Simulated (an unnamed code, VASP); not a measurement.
Sr2SeS in VASP and in the unnamed code

Contents of INCAR:

```
ALGO = Fast
EDIFF = 1E-6
ENCUT = 520
GGA = PE
ISIF = 2
ISMEAR = 0
LASPH = True
LCHARG = True
LELF = True
LREAL = False
LVHAR = True
LWAVE = False
NBANDS = 24
NELM = 100
PREC = Accurate
SIGMA = 0.02
```

Contents of KPOINTS:

```
k-points
0
Gamma
  6 6 4
```

Contents of POSCAR:

```
Sr2SeS
1.0
    4.7705760102      0.0000000000      0.0000000000
    0.0000000000      4.7705760102      0.0000000000
    0.0000000000      0.0000000000      6.8347536822
Sr Se S
2 1 1
Direct
    0.5000000000      0.0000000000      0.7448870384
    0.0000000000      0.5000000000      0.2551129616
    0.5000000000      0.5000000000      0.0000000000
    0.0000000000      0.0000000000      0.5000000000
```

Input for the unnamed code:

```yaml
crystal:
  lattice:
    - [4.7705760102, 0.0, 0.0]
    - [0.0, 4.7705760102, 0.0]
    - [0.0, 0.0, 6.8347536822]
  atoms:
    - { symbol: Sr, position: [0.5, 0.0, 0.7448870384] }
    - { symbol: Sr, position: [0.0, 0.5, 0.2551129616] }
    - { symbol: Se, position: [0.5, 0.5, 0.0] }
    - { symbol: S, position: [0.0, 0.0, 0.5] }
basis:
  ecutwfc: 420
kpoints:
  mp_grid: { grid: [6, 6, 4] }
hamiltonian:
  xc: pbe
scf:
  occupations: { method: gaussian, width: 0.02 }
output:
  forces: true
  stress: true
  eigenvalues: true
```

Alike in both runs: task single point; functional PBE; k mesh 6 × 6 × 4; occupations gaussian, width 0.02 eV; no spin polarisation.

```csv
,VASP,unnamed code
version,VASP 6.6.1,unnamed code
potentials or method,"VASP PAW PBE potentials, release 64 (Sr_sv, Se, S)","scalar-relativistic, plane waves, PAW"
plane-wave cutoff (eV),520,420
valence electrons in the cell,32,42
```

The unnamed code gave:

| Quantity | Value |
| --- | --- |
| gap on the k mesh at the Fermi level (eV) | 2.86 |
| least direct gap on the mesh (eV) | 2.86 |
| pressure (GPa) | 0.5 |
| rms of the force components (eV/Å) | 0.138 |

**Question.** Estimate VASP's values.

**Answer.** gap on the k mesh at the Fermi level (eV): 2.86; least direct gap on the mesh (eV): 2.86; pressure (GPa): 0.6; rms of the force components (eV/Å): 0.140.

Atom by atom the forces differ by 0.002 eV/Å (rms over components). The two sets of potentials don't hold the same shells in valence.

A k mesh can miss the band edges.

How long it took:

|  | VASP | unnamed code |
| --- | --- | --- |
| wall time | not given | 20 s |
| run on | 1 core | 1 thread |
| processor | Intel Xeon Platinum 8488C (Sapphire Rapids) | not recorded |
| launch command | `mpirun -np 1 vasp_std > vasp.out` | `dft run input.yaml --threads 1 --pin off --max-ram 1331MiB --backend cpu --events-out ev --progress --plain --runs-dir out` |

Each run was timed once on a host shared with other jobs, which can slow it. A run may also have computed things that aren't shown. The unnamed code was a development build.
